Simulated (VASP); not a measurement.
# ScPd (Cmmm) in VASP: single point with PBEsol

Aim: the single point of ScPd with PBEsol.

All numbers are computed with VASP 6.6.1; they aren't measurements. Logs are shortened: lines on timing, memory, paths and dates and some standing lists are left out, and cuts for length are marked.

### 1 The cell of the first run

Symmetry: Cmmm, No. 65, orthorhombic system. The conventional cell has a = 4.591 Å, b = 4.695 Å, c = 3.283 Å, α = 90.00°, β = 90.00°, γ = 90.00°. Within 3.7 Å of Sc (site symmetry mmm) lie 8 Pd at 2.82 to 2.86 Å and 6 Sc at 3.28 Å. Within 3.7 Å of Pd (site symmetry mmm) lie 8 Sc at 2.82 to 2.86 Å and 6 Pd at 3.28 Å.

### 2 Single point, PBEsol (strain +0.0225 x Voigt [0, 0, 0, 0, 1, 0])

Input file INCAR:

```
SYSTEM = ScPd
ALGO = Fast
EDIFF = 1E-6
ENCUT = 520
GGA = PS
ISIF = 2
ISMEAR = 0
LASPH = .True.
LCHARG = .True.
LELF = .True.
LREAL = .False.
LVHAR = .True.
LWAVE = .False.
NBANDS = 18
NELM = 100
PREC = Accurate
SIGMA = 0.15
```

Input file KPOINTS:

```
k-points
0
Gamma
  14 14 14
  0 0 0
```

Input file POSCAR:

```
ScPd
1.0
    3.2830000000      0.0000000000      0.0369337500
    0.0000000000      3.2830000000      0.0000000000
    0.0369337500      0.0000000000      3.2830000000
Sc Pd
1 1
Direct
    0.5000000000      0.5000000000      0.5000000000
    0.0000000000      0.0000000000      0.0000000000
```

Potentials or basis: VASP PAW PBE potentials, release 64 (Sc_sv, Pd).

Run with:

```console
cat potpaw_PBE.64/Sc_sv/POTCAR potpaw_PBE.64/Pd/POTCAR > POTCAR
mpirun -np 1 vasp_std > vasp.out
```

OUTCAR:

```text
SYSTEM = ScPd
   EDIFF = 1E-6
   ENCUT = 520
   GGA = PS
   ISIF = 2
   ISMEAR = 0
   LASPH = .True.
   LREAL = .False.
   NELM = 100
   PREC = Accurate

 ion  position               nearest neighbor table
   1  0.500  0.500  0.500-   2 2.82   2 2.82   2 2.82   2 2.82   2 2.86   2 2.86   2 2.86   2 2.86

   2  0.000  0.000  0.000-   1 2.82   1 2.82   1 2.82   1 2.82   1 2.86   1 2.86   1 2.86   1 2.86

  LATTYP: Found a base centered orthorhombic cell.
 ALAT       =     4.5906309151
 B/A-ratio  =     1.0227560051
 C/A-ratio  =     0.7151522439

  Lattice vectors:

 A1 = (  -3.2830000000,   0.0000000000,  -0.0369337500)
 A2 = (   0.0369337500,   0.0000000000,   3.2830000000)
 A3 = (   0.0000000000,   3.2830000000,   0.0000000000)

Analysis of symmetry for initial positions (statically):
=====================================================================
 Subroutine PRICEL returns:
 Original cell was already a primitive cell.

 Routine SETGRP: Setting up the symmetry group for a
 base centered orthorhombic supercell.

 Subroutine GETGRP returns: Found  8 space group operations
 (whereof  8 operations were pure point group operations)
 out of a pool of  8 trial point group operations.

The static configuration has the point symmetry D_2h.

Analysis of symmetry for dynamics (positions and initial velocities):
=====================================================================
 Subroutine PRICEL returns:
 Original cell was already a primitive cell.

 Routine SETGRP: Setting up the symmetry group for a
 base centered orthorhombic supercell.

 Subroutine GETGRP returns: Found  8 space group operations
 (whereof  8 operations were pure point group operations)
 out of a pool of  8 trial point group operations.

The dynamic configuration has the point symmetry D_2h.

 Subroutine INISYM returns: Found  8 space group operations
 (whereof  8 operations are pure point group operations),
 and found     1 'primitive' translations

----------------------------------------------------------------------------------------

                                     Primitive cell

  volume of cell :      35.3800

  direct lattice vectors                    reciprocal lattice vectors
     3.283000000  0.000000000  0.036933750     0.304638007  0.000000000 -0.003427178
     0.000000000  3.283000000  0.000000000     0.000000000  0.304599452  0.000000000
     0.036933750  0.000000000  3.283000000    -0.003427178  0.000000000  0.304638007

  length of vectors
     3.283207746  3.283000000  3.283207746     0.304657285  0.304599452  0.304657285

  position of ions in fractional coordinates (direct lattice)
     0.500000000  0.500000000  0.500000000
     0.000000000  0.000000000  0.000000000

  ion indices of the primitive-cell ions
   primitive index   ion index
                 1           1
                 2           2

----------------------------------------------------------------------------------------

 KPOINTS: k-points

Automatic generation of k-mesh.
 Grid dimensions read from file:
 generate k-points for:   14   14   14

 Generating k-lattice:

  Cartesian coordinates                     Fractional coordinates (reciprocal lattice)
     0.021759858  0.000000000 -0.000244798     0.071428571  0.000000000  0.000000000
     0.000000000  0.021757104  0.000000000     0.000000000  0.071428571  0.000000000
    -0.000244798  0.000000000  0.021759858     0.000000000  0.000000000  0.071428571

  Length of vectors
     0.021761235  0.021757104  0.021761235

  Shift w.r.t. Gamma in fractional coordinates (k-lattice)
     0.000000000  0.000000000  0.000000000

 Subroutine IBZKPT returns following result:
 ===========================================

 Found    456 irreducible k-points:

 Following reciprocal coordinates:
            Coordinates               Weight
  0.000000  0.000000  0.000000      1.000000
  0.071429  0.000000  0.000000      4.000000
  0.142857  0.000000  0.000000      4.000000
  0.214286  0.000000  0.000000      4.000000
  0.285714  0.000000 -0.000000      4.000000
  0.357143  0.000000  0.000000      4.000000
[... 16 lines left out ...]
  0.428571  0.142857  0.000000      8.000000
  0.500000  0.142857  0.000000      4.000000
 [... further k-points ...]
   k-points           NKPTS =    456   k-points in BZ     NKDIM =    456   number of bands    NBANDS=     18
   number of dos      NEDOS =    301   number of ions     NIONS =      2
   total plane-waves  NPLWV =  13824
   dimension x,y,z NGX =    24 NGY =   24 NGZ =   24
   dimension x,y,z NGXF=    48 NGYF=   48 NGZF=   48
   ions per type =               1   1
   NGX,Y,Z   is equivalent  to a cutoff of  12.15, 12.15, 12.15 a.u.
   NGXF,Y,Z  is equivalent  to a cutoff of  24.30, 24.31, 24.30 a.u.
 SYSTEM =  ScPd
   PREC   = accura    normal or accurate (medium, high low for compatibility)
   ISTART =      0    job   : 0-new  1-cont  2-samecut
   ICHARG =      2    charge: 1-file 2-atom 10-const
   ISPIN  =      1    spin polarized calculation?
   LNONCOLLINEAR =      F non collinear calculations
   LSORBIT =      F    spin-orbit coupling
   LASPH  =      T    aspherical Exc in radial PAW
   ENCUT  =  520.0 eV  38.22 Ry    6.18 a.u.   6.10  6.10  6.10*2*pi/ulx,y,z
   NELM   =    100;   NELMIN=  2; NELMDL= -5     # of ELM steps
   EDIFF  = 0.1E-05   stopping-criterion for ELM
   LREAL  =      F    real-space projection
   EDIFFG = 0.1E-04   stopping-criterion for IOM
   NSW    =      0    number of steps for IOM
   IBRION =     -1    ionic relax: 0-MD 1-quasi-New 2-CG
   NFREE  =      0    steps in history (QN), initial steepest desc. (CG)
   ISIF   =      2    stress and relaxation
   ISYM   =      2    0-nonsym 1-usesym 2-fastsym
   POTIM  = 0.5000    time-step for ionic-motion
   TEBEG  =    0.0;   TEEND  =   0.0 temperature during run
   PSTRESS=    0.0 pullay stress
   NELECT =      21.0000    total number of electrons
   NUPDOWN=      -1.0000    fix difference up-down
   EMIN   =  10.00;   EMAX   =-10.00  energy-range for DOS
   EFERMI =   0.00;   METHOD = LEGACY
   ISMEAR =     0;   SIGMA  =   0.15  broadening in eV -4-tet -1-fermi 0-gaus
   EFERMI_NEDOS =   21; number of points for ismear=-14 and -15
   IALGO  =     68    algorithm
   IMIX   =      4    mixing-type and parameters
     AMIX     =   0.40;   BMIX     =  1.00
     AMIX_MAG =   1.60;   BMIX_MAG =  1.00
  volume/ion in A,a.u.               =      17.69       119.38
  Fermi-wavevector in a.u.,A,eV,Ry     =   1.375821  2.599925 25.754255  1.892884
  Thomas-Fermi vector in A             =   2.501122
   LORBIT       =      0    0 simple, 1 ext, 2 COOP (PROOUT), +10 PAW based schemes
   GGA     = PS    functional components
   LHFCALC =     F    Hartree Fock is set to
   AEXX    =    0.0000 exact exchange contribution
   IVDW    =     0    specifies the selected vdW correction
   LEPSILON=     F    determine dielectric tensor
   LRPA    =     F    only Hartree local field effects (RPA)
 non-spin polarized calculation
 RMM-DIIS sequential band-by-band and
 Gauss-broadening in eV      SIGMA  =   0.15
  energy-cutoff  :      520.00
  volume of cell :       35.38
 maximum number of plane-waves:       971
   NGX = 13   NGY = 13   NGZ = 13

 number of electron      21.0000003 magnetization

 Free energy of the ion-electron system (eV)
  ---------------------------------------------------
  ext. energy  EPLUGINS =         0.00000000
  ---------------------------------------------------
  free energy    TOTEN  =       -14.35501071 eV

  energy without entropy =      -14.34358862  energy(sigma->0) =      -14.34929967

 E-fermi :   7.3166     XC(G=0): -11.8652

 val. band max:        7.3148300338   @ k =   0.5000   0.0000   0.0000
 cond. band min:       7.3200937292   @ k =   0.0000   0.5000   0.0000
 fundamental gap:      0.0052636953
 Fermi energy:         7.3165709178

 k-point     1 :       0.0000    0.0000    0.0000
  band No.  band energies     occupation
      1     -42.3334      2.00000
      2     -20.9511      2.00000
      3     -20.9493      2.00000
      4     -20.9469      2.00000
      5       0.4927      2.00000
      6       2.5913      2.00000
[... 10 lines left out ...]
     17      14.8829      0.00000
     18      14.9192      0.00000

 k-point     2 :       0.0714    0.0000    0.0000
  band No.  band energies     occupation
      1     -42.3324      2.00000
      2     -20.9606      2.00000
      3     -20.9486      2.00000
      4     -20.9480      2.00000
      5       0.5813      2.00000
      6       2.6216      2.00000
[... 10 lines left out ...]
     17      15.1425      0.00000
     18      15.1467      0.00000

 k-point     3 :       0.1429    0.0000    0.0000
  band No.  band energies     occupation
      1     -42.3295      2.00000
      2     -20.9918      2.00000
      3     -20.9467      2.00000
      4     -20.9464      2.00000
      5       0.8413      2.00000
      6       2.7072      2.00000
[... 10 lines left out ...]
     17      15.8266      0.00000
     18      15.8280      0.00000

 k-point     4 :       0.2143    0.0000    0.0000
  band No.  band energies     occupation
      1     -42.3253      2.00000
      2     -21.0368      2.00000
      3     -20.9441      2.00000
      4     -20.9438      2.00000
      5       1.2521      2.00000
      6       2.8384      2.00000
[... 375 lines left out ...]
      4     -20.9343      2.00000
      5       2.4566      2.00000
      6       3.2239      2.00000
[... 10 lines left out ...]
     17      17.1144      0.00000
     18      19.3528      0.00000

 k-point    23 :       0.4286    0.1429    0.0000
  band No.  band energies     occupation
      1     -42.3102      2.00000
      2     -21.1543      2.00000
      3     -20.9746      2.00000
      4     -20.9323      2.00000
      5       2.7897      2.00000
      6       3.3467      2.00000
[... 10 lines left out ...]
     17      17.9608      0.00000
     18      19.9844      0.00000

 k-point    24 :       0.5000    0.1429    0.0000
  band No.  band energies     occupation
      1     -42.3092      2.00000
      2     -21.1649      2.00000
      3     -20.9737      2.00000
      4     -20.9315      2.00000
      5       2.9132      2.00000
      6       3.4425      2.00000
[... 10 lines left out ...]
     17      18.5037      0.00000
     18      19.4259      0.00000

 [... further k-points ...]

------------------------ aborting loop because EDIFF is reached ----------------------------------------

  FORCE on cell =-STRESS in cart. coord.  units (eV):
  Direction    XX          YY          ZZ          XY          YZ          ZX
  --------------------------------------------------------------------------------------
  -------------------------------------------------------------------------------------
  Total       -0.3602886     -0.3572040     -0.3602886      0.0000000      0.0000000     -0.2366970
  in kB      -16.3156150    -16.1759291    -16.3156150      0.0000000      0.0000000    -10.7187857
  external PRESSURE =     -16.2690530 kB  Pullay stress =       0.0000000 kB

 VOLUME and BASIS-vectors are now :
 -----------------------------------------------------------------------------
  energy-cutoff  :      520.00
  volume of cell :       35.38
      direct lattice vectors                 reciprocal lattice vectors
     3.283000000  0.000000000  0.036933750     0.304638007  0.000000000 -0.003427178
     0.000000000  3.283000000  0.000000000     0.000000000  0.304599452  0.000000000
     0.036933750  0.000000000  3.283000000    -0.003427178  0.000000000  0.304638007

 POSITION                                       TOTAL-FORCE (eV/Angst)
 -----------------------------------------------------------------------------------
      1.65997      1.64150      1.65997        -0.000000      0.000000      0.000000
      0.00000      0.00000      0.00000         0.000000      0.000000      0.000000
 -----------------------------------------------------------------------------------
    total drift:                                0.000000      0.000000     -0.000000

  FREE ENERGIE OF THE ION-ELECTRON SYSTEM (eV)
  ---------------------------------------------------
  free  energy   TOTEN  =       -14.3550107106 eV

  energy  without entropy=      -14.3435886212  energy(sigma->0) =      -14.34929967
```

Run time: 2.8 min. Hardware: 1 thread of Intel Xeon Platinum 8259CL at 2.50GHz (Skylake/Cascade Lake), shared host; peak memory 0.39 GiB.

Results:

| Item | Value |
| --- | --- |
| Free energy | -14.3550 eV |
| Pressure | -1.6 GPa |
| Band gap on the k mesh | zero (an odd number of electrons rules out a gap without spin polarisation) |

Stress tensor (GPa, compression positive):
```
-1.63  0.00 -1.07
 0.00 -1.62  0.00
-1.07  0.00 -1.63
```

Caveat: the cell differs from its parent crystal (strain +0.0225 x Voigt [0, 0, 0, 0, 1, 0]); the PAW data sets were made with another functional, which shifts forces and pressure a little.
